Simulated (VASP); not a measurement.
# Cs16Br15O (a cell with a defect) in VASP: single point with PBE

Aim: the single point of Cs16Br15O (a cell with a defect) with PBE.

Everything below comes from runs of VASP 6.6.1. Logs are shortened: lines on timing, memory, paths and dates and some standing lists are left out, and cuts for length are marked.

**1. The structure**

The cell holds a defect, 32 atoms: a = 12.235 Å, b = 12.235 Å, c = 12.235 Å, α = 60.00°, β = 60.00°, γ = 60.00°.

**2. Single point, PBE**

Contents of INCAR:

```
PREC = Accurate
ENCUT = 520
EDIFF = 1E-7
ISMEAR = -1
SIGMA = 0.01
LREAL = Auto
LASPH = True
NELM = 60
ALGO = Fast
ISIF = 2
LWAVE = False
LCHARG = False
GGA = PE
NBANDS = 150
NELECT = 256.0
```

Contents of KPOINTS:

```
regular mesh
0
Gamma
  2 2 2
```

Contents of POSCAR:

```
Cs16Br15O
1.0
    0.0000000000      8.6512444400      8.6512444400
    8.6512444400      0.0000000000      8.6512444400
    8.6512444400      8.6512444400      0.0000000000
Cs O Br
16 1 15
Direct
    0.0128968818      0.0128968818      0.0128968818
    0.4613093547      0.0128968818      0.0128968818
    0.0128968818      0.4613093547      0.0128968818
    0.0128968818      0.0128968818      0.4613093547
    0.2371031182      0.2371031182      0.2371031182
    0.4966649086      0.4966649086      0.0100052741
    0.4966649086      0.0100052741      0.4966649086
    0.7886906453      0.2371031182      0.2371031182
    0.0100052741      0.4966649086      0.4966649086
    0.2371031182      0.7886906453      0.2371031182
    0.2371031182      0.2371031182      0.7886906453
    0.4966649086      0.4966649086      0.4966649086
    0.7533350914      0.7533350914      0.2399947259
    0.7533350914      0.2399947259      0.7533350914
    0.2399947259      0.7533350914      0.7533350914
    0.7533350914      0.7533350914      0.7533350914
    0.1250000000      0.1250000000      0.1250000000
    0.6250000000      0.1250000000      0.1250000000
    0.1250000000      0.6250000000      0.1250000000
    0.1250000000      0.1250000000      0.6250000000
    0.3750000000      0.3750000000      0.3750000000
    0.6250000000      0.6250000000      0.1250000000
    0.6250000000      0.1250000000      0.6250000000
    0.8715070559      0.3784929441      0.3784929441
    0.1250000000      0.6250000000      0.6250000000
    0.3784929441      0.8715070559      0.3784929441
    0.3784929441      0.3784929441      0.8715070559
    0.6250000000      0.6250000000      0.6250000000
    0.8715070559      0.8715070559      0.3784929441
    0.8715070559      0.3784929441      0.8715070559
    0.3784929441      0.8715070559      0.8715070559
    0.8750000000      0.8750000000      0.8750000000
```

Potentials or basis: VASP PAW PBE potentials, release 64 (Cs_sv, O, Br).

The run is started by

```
> cat potpaw_PBE.64/Cs_sv/POTCAR potpaw_PBE.64/O/POTCAR potpaw_PBE.64/Br/POTCAR > POTCAR
> mpirun -np 1 vasp_std > vasp.out
```

OUTCAR:

```text
PREC = Accurate
   ENCUT = 520
   EDIFF = 1E-7
   ISMEAR = -1
   LREAL = Auto
   LASPH = True
   NELM = 60
   ISIF = 2
   GGA = PE
   NELECT = 256.0

 ion  position               nearest neighbor table
   1  0.013  0.013  0.013-
   2  0.461  0.013  0.013-
   3  0.013  0.461  0.013-
   4  0.013  0.013  0.461-
   5  0.237  0.237  0.237-
   6  0.497  0.497  0.010-
[... 24 lines left out ...]
  31  0.378  0.872  0.872-
  32  0.875  0.875  0.875-

  LATTYP: Found a face centered cubic cell.
 ALAT       =    17.3024888800

  Lattice vectors:

 A1 = (   0.0000000000,   8.6512444400,   8.6512444400)
 A2 = (   8.6512444400,   0.0000000000,   8.6512444400)
 A3 = (   8.6512444400,   8.6512444400,   0.0000000000)

Analysis of symmetry for initial positions (statically):
=====================================================================
 Subroutine PRICEL returns:
 Original cell was already a primitive cell.

 Routine SETGRP: Setting up the symmetry group for a
 face centered cubic supercell.

 Subroutine GETGRP returns: Found 48 space group operations
 (whereof  6 operations were pure point group operations)
 out of a pool of 48 trial point group operations.

The static configuration has the point symmetry C_3v.
 The point group associated with its full space group is O_h .

Analysis of symmetry for dynamics (positions and initial velocities):
=====================================================================
 Subroutine PRICEL returns:
 Original cell was already a primitive cell.

 Routine SETGRP: Setting up the symmetry group for a
 face centered cubic supercell.

 Subroutine GETGRP returns: Found 48 space group operations
 (whereof  6 operations were pure point group operations)
 out of a pool of 48 trial point group operations.

The dynamic configuration has the point symmetry C_3v.
 The point group associated with its full space group is O_h .

 Subroutine INISYM returns: Found 48 space group operations
 (whereof  6 operations are pure point group operations),
 and found     1 'primitive' translations

----------------------------------------------------------------------------------------

                                     Primitive cell

  volume of cell :    1294.9880

  direct lattice vectors                    reciprocal lattice vectors
     0.000000000  8.651244440  8.651244440    -0.057795153  0.057795153  0.057795153
     8.651244440  0.000000000  8.651244440     0.057795153 -0.057795153  0.057795153
     8.651244440  8.651244440  0.000000000     0.057795153  0.057795153 -0.057795153

  length of vectors
    12.234707218 12.234707218 12.234707218     0.100104142  0.100104142  0.100104142

  position of ions in fractional coordinates (direct lattice)
     0.012896882  0.012896882  0.012896882
     0.461309355  0.012896882  0.012896882
     0.012896882  0.461309355  0.012896882
     0.012896882  0.012896882  0.461309355
     0.237103118  0.237103118  0.237103118
     0.496664909  0.496664909  0.010005274
[... 24 lines left out ...]
     0.378492944  0.871507056  0.871507056
     0.875000000  0.875000000  0.875000000

  ion indices of the primitive-cell ions
   primitive index   ion index
                 1           1
                 2           2
                 3           3
                 4           4
                 5           5
                 6           6
[... 24 lines left out ...]
                31          31
                32          32

----------------------------------------------------------------------------------------

 KPOINTS: regular mesh

Automatic generation of k-mesh.
 Grid dimensions read from file:
 generate k-points for:    2    2    2

 Generating k-lattice:

  Cartesian coordinates                     Fractional coordinates (reciprocal lattice)
    -0.028897577  0.028897577  0.028897577     0.500000000  0.000000000  0.000000000
     0.028897577 -0.028897577  0.028897577     0.000000000  0.500000000  0.000000000
     0.028897577  0.028897577 -0.028897577     0.000000000  0.000000000  0.500000000

  Length of vectors
     0.050052071  0.050052071  0.050052071

  Shift w.r.t. Gamma in fractional coordinates (k-lattice)
     0.000000000  0.000000000  0.000000000

 Subroutine IBZKPT returns following result:
 ===========================================

 Found      3 irreducible k-points:

 Following reciprocal coordinates:
            Coordinates               Weight
  0.000000  0.000000  0.000000      1.000000
  0.500000  0.000000  0.000000      4.000000
  0.500000  0.500000  0.000000      3.000000
   k-points           NKPTS =      3   k-points in BZ     NKDIM =      3   number of bands    NBANDS=    150
   number of dos      NEDOS =    301   number of ions     NIONS =     32
   total plane-waves  NPLWV = 884736
   dimension x,y,z NGX =    96 NGY =   96 NGZ =   96
   dimension x,y,z NGXF=   192 NGYF=  192 NGZF=  192
   ions per type =              16   1  15
   NGX,Y,Z   is equivalent  to a cutoff of  13.04, 13.04, 13.04 a.u.
   NGXF,Y,Z  is equivalent  to a cutoff of  26.09, 26.09, 26.09 a.u.
 SYSTEM =  unknown system
   PREC   = accura    normal or accurate (medium, high low for compatibility)
   ISTART =      0    job   : 0-new  1-cont  2-samecut
   ICHARG =      2    charge: 1-file 2-atom 10-const
   ISPIN  =      1    spin polarized calculation?
   LNONCOLLINEAR =      F non collinear calculations
   LSORBIT =      F    spin-orbit coupling
   LASPH  =      T    aspherical Exc in radial PAW
   ENCUT  =  520.0 eV  38.22 Ry    6.18 a.u.  22.75 22.75 22.75*2*pi/ulx,y,z
   NELM   =     60;   NELMIN=  2; NELMDL= -5     # of ELM steps
   EDIFF  = 0.1E-06   stopping-criterion for ELM
   LREAL  =      T    real-space projection
   EDIFFG = 0.1E-05   stopping-criterion for IOM
   NSW    =      0    number of steps for IOM
   IBRION =     -1    ionic relax: 0-MD 1-quasi-New 2-CG
   NFREE  =      0    steps in history (QN), initial steepest desc. (CG)
   ISIF   =      2    stress and relaxation
   ISYM   =      2    0-nonsym 1-usesym 2-fastsym
   POTIM  = 0.5000    time-step for ionic-motion
   TEBEG  =    0.0;   TEEND  =   0.0 temperature during run
   PSTRESS=    0.0 pullay stress
   NELECT =     256.0000    total number of electrons
   NUPDOWN=      -1.0000    fix difference up-down
   EMIN   =  10.00;   EMAX   =-10.00  energy-range for DOS
   EFERMI =   0.00;   METHOD = LEGACY
   ISMEAR =    -1;   SIGMA  =   0.01  broadening in eV -4-tet -1-fermi 0-gaus
   EFERMI_NEDOS =   21; number of points for ismear=-14 and -15
   IALGO  =     68    algorithm
   IMIX   =      4    mixing-type and parameters
     AMIX     =   0.40;   BMIX     =  1.00
     AMIX_MAG =   1.60;   BMIX_MAG =  1.00
  volume/ion in A,a.u.               =      40.47       273.09
  Fermi-wavevector in a.u.,A,eV,Ry     =   0.953673  1.802181 12.374397  0.909493
  Thomas-Fermi vector in A             =   2.082350
   LORBIT       =      0    0 simple, 1 ext, 2 COOP (PROOUT), +10 PAW based schemes
   GGA     = PE    functional components
   LHFCALC =     F    Hartree Fock is set to
   AEXX    =    0.0000 exact exchange contribution
   IVDW    =     0    specifies the selected vdW correction
   LEPSILON=     F    determine dielectric tensor
   LRPA    =     F    only Hartree local field effects (RPA)
 non-spin polarized calculation
 RMM-DIIS sequential band-by-band and
  energy-cutoff  :      520.00
  volume of cell :     1294.99
 maximum number of plane-waves:     34958
 NGX is ok and might be reduce to    96
   NGX = 45   NGY = 45   NGZ = 45

 number of electron     255.9999985 magnetization

 Free energy of the ion-electron system (eV)
  ---------------------------------------------------
  ext. energy  EPLUGINS =         0.00000000
  ---------------------------------------------------
  free energy    TOTEN  =       -95.06008861 eV

  energy without entropy =      -95.06008861  energy(sigma->0) =      -95.06008861

 E-fermi :   2.2817     XC(G=0):  -7.9112

 val. band max:        2.0047634448   @ k =   0.0000   0.0000   0.0000
 cond. band min:       3.8019614129   @ k =   0.0000   0.0000   0.0000
 fundamental gap:      1.7971979681
 Fermi energy:         2.2816903303

 k-point     1 :       0.0000    0.0000    0.0000
  band No.  band energies     occupation
      1     -20.4938      2.00000
      2     -20.4248      2.00000
      3     -20.4248      2.00000
      4     -20.4248      2.00000
      5     -20.3618      2.00000
      6     -20.3618      2.00000
[... 132 lines left out ...]
    139       5.4164      0.00000
    140       5.4168      0.00000

 k-point     2 :       0.5000    0.0000    0.0000
  band No.  band energies     occupation
      1     -20.4918      2.00000
      2     -20.4274      2.00000
      3     -20.4250      2.00000
      4     -20.4250      2.00000
      5     -20.3646      2.00000
      6     -20.3618      2.00000
[... 132 lines left out ...]
    139       5.3871      0.00000
    140       5.3962      0.00000

 k-point     3 :       0.5000    0.5000    0.0000
  band No.  band energies     occupation
      1     -20.4912      2.00000
      2     -20.4280      2.00000
      3     -20.4251      2.00000
      4     -20.4251      2.00000
      5     -20.3655      2.00000
      6     -20.3615      2.00000
[... 132 lines left out ...]
    139       5.3026      0.00000
    140       5.3046      0.00000
 [bands above 140 left out]

------------------------ aborting loop because EDIFF is reached ----------------------------------------

  FORCE on cell =-STRESS in cart. coord.  units (eV):
  Direction    XX          YY          ZZ          XY          YZ          ZX
  --------------------------------------------------------------------------------------
  -------------------------------------------------------------------------------------
  Total        7.0118268      7.0118268      7.0118268      0.0000000      0.0000000      0.0000000
  in kB        8.6751306      8.6751306      8.6751306      0.0000000      0.0000000      0.0000000
  external PRESSURE =       8.6751306 kB  Pullay stress =       0.0000000 kB

 VOLUME and BASIS-vectors are now :
 -----------------------------------------------------------------------------
  energy-cutoff  :      520.00
  volume of cell :     1294.99
      direct lattice vectors                 reciprocal lattice vectors
     0.000000000  8.651244440  8.651244440    -0.057795153  0.057795153  0.057795153
     8.651244440  0.000000000  8.651244440     0.057795153 -0.057795153  0.057795153
     8.651244440  8.651244440  0.000000000     0.057795153  0.057795153 -0.057795153

 POSITION                                       TOTAL-FORCE (eV/Angst)
 -----------------------------------------------------------------------------------
      0.22315      0.22315      0.22315        -0.003860     -0.003860     -0.003860
      0.22315      4.10247      4.10247        -0.003860      0.003860      0.003860
      4.10247      0.22315      4.10247         0.003860     -0.003860      0.003860
      4.10247      4.10247      0.22315         0.003860      0.003860     -0.003860
      4.10247      4.10247      4.10247         0.003860      0.003860      0.003860
      4.38333      4.38333      8.59354        -0.002862     -0.002862      0.002862
[... 24 lines left out ...]
     15.07924     10.81406     10.81406        -0.004065      0.000000     -0.000000
     15.13968     15.13968     15.13968         0.000000      0.000000     -0.000000
 -----------------------------------------------------------------------------------
    total drift:                               -0.000000     -0.000000      0.000000

  FREE ENERGIE OF THE ION-ELECTRON SYSTEM (eV)
  ---------------------------------------------------
  free  energy   TOTEN  =       -95.0600886107 eV

  energy  without entropy=      -95.0600886107  energy(sigma->0) =      -95.06008861
```

Run time: 26 min. Hardware: 1 thread of Intel Xeon 6975P-C (Granite Rapids), shared host; peak memory 1.7 GiB.

Results:

* Free energy: -95.0601 eV
* Largest force: 0.007 eV/Å
* Band gap on the k mesh: 1.80 eV, direct

Forces in eV/Å, atoms in the order of the input:
```
Cs  -0.004 -0.004 -0.004
Cs  -0.004  0.004  0.004
Cs   0.004 -0.004  0.004
Cs   0.004  0.004 -0.004
Cs   0.004  0.004  0.004
Cs  -0.003 -0.003  0.003
Cs  -0.003  0.003 -0.003
Cs   0.004 -0.004 -0.004
Cs   0.003 -0.003 -0.003
Cs  -0.004  0.004 -0.004
Cs  -0.004 -0.004  0.004
Cs   0.003  0.003  0.003
Cs   0.003  0.003 -0.003
Cs   0.003 -0.003  0.003
Cs  -0.003  0.003  0.003
Cs  -0.003 -0.003 -0.003
O    0.000  0.000  0.000
Br   0.000  0.000  0.000
Br   0.000  0.000  0.000
Br   0.000  0.000  0.000
Br   0.000  0.000  0.000
Br   0.000  0.000  0.000
Br   0.000  0.000  0.000
Br   0.004  0.000  0.000
Br   0.000  0.000  0.000
Br   0.000  0.004  0.000
Br   0.000  0.000  0.004
Br   0.000  0.000  0.000
Br   0.000  0.000 -0.004
Br   0.000 -0.004  0.000
Br  -0.004  0.000  0.000
Br   0.000  0.000  0.000
```

Caveat: the cell carries a net charge on a neutralising background, which shifts energy and pressure; the cell is charged against a uniform background, so pressure and absolute levels hang on convention; spin-orbit coupling is left out, which moves the levels of the heavy elements. A hybrid or GW would open this gap; PBE tends to underestimate it.
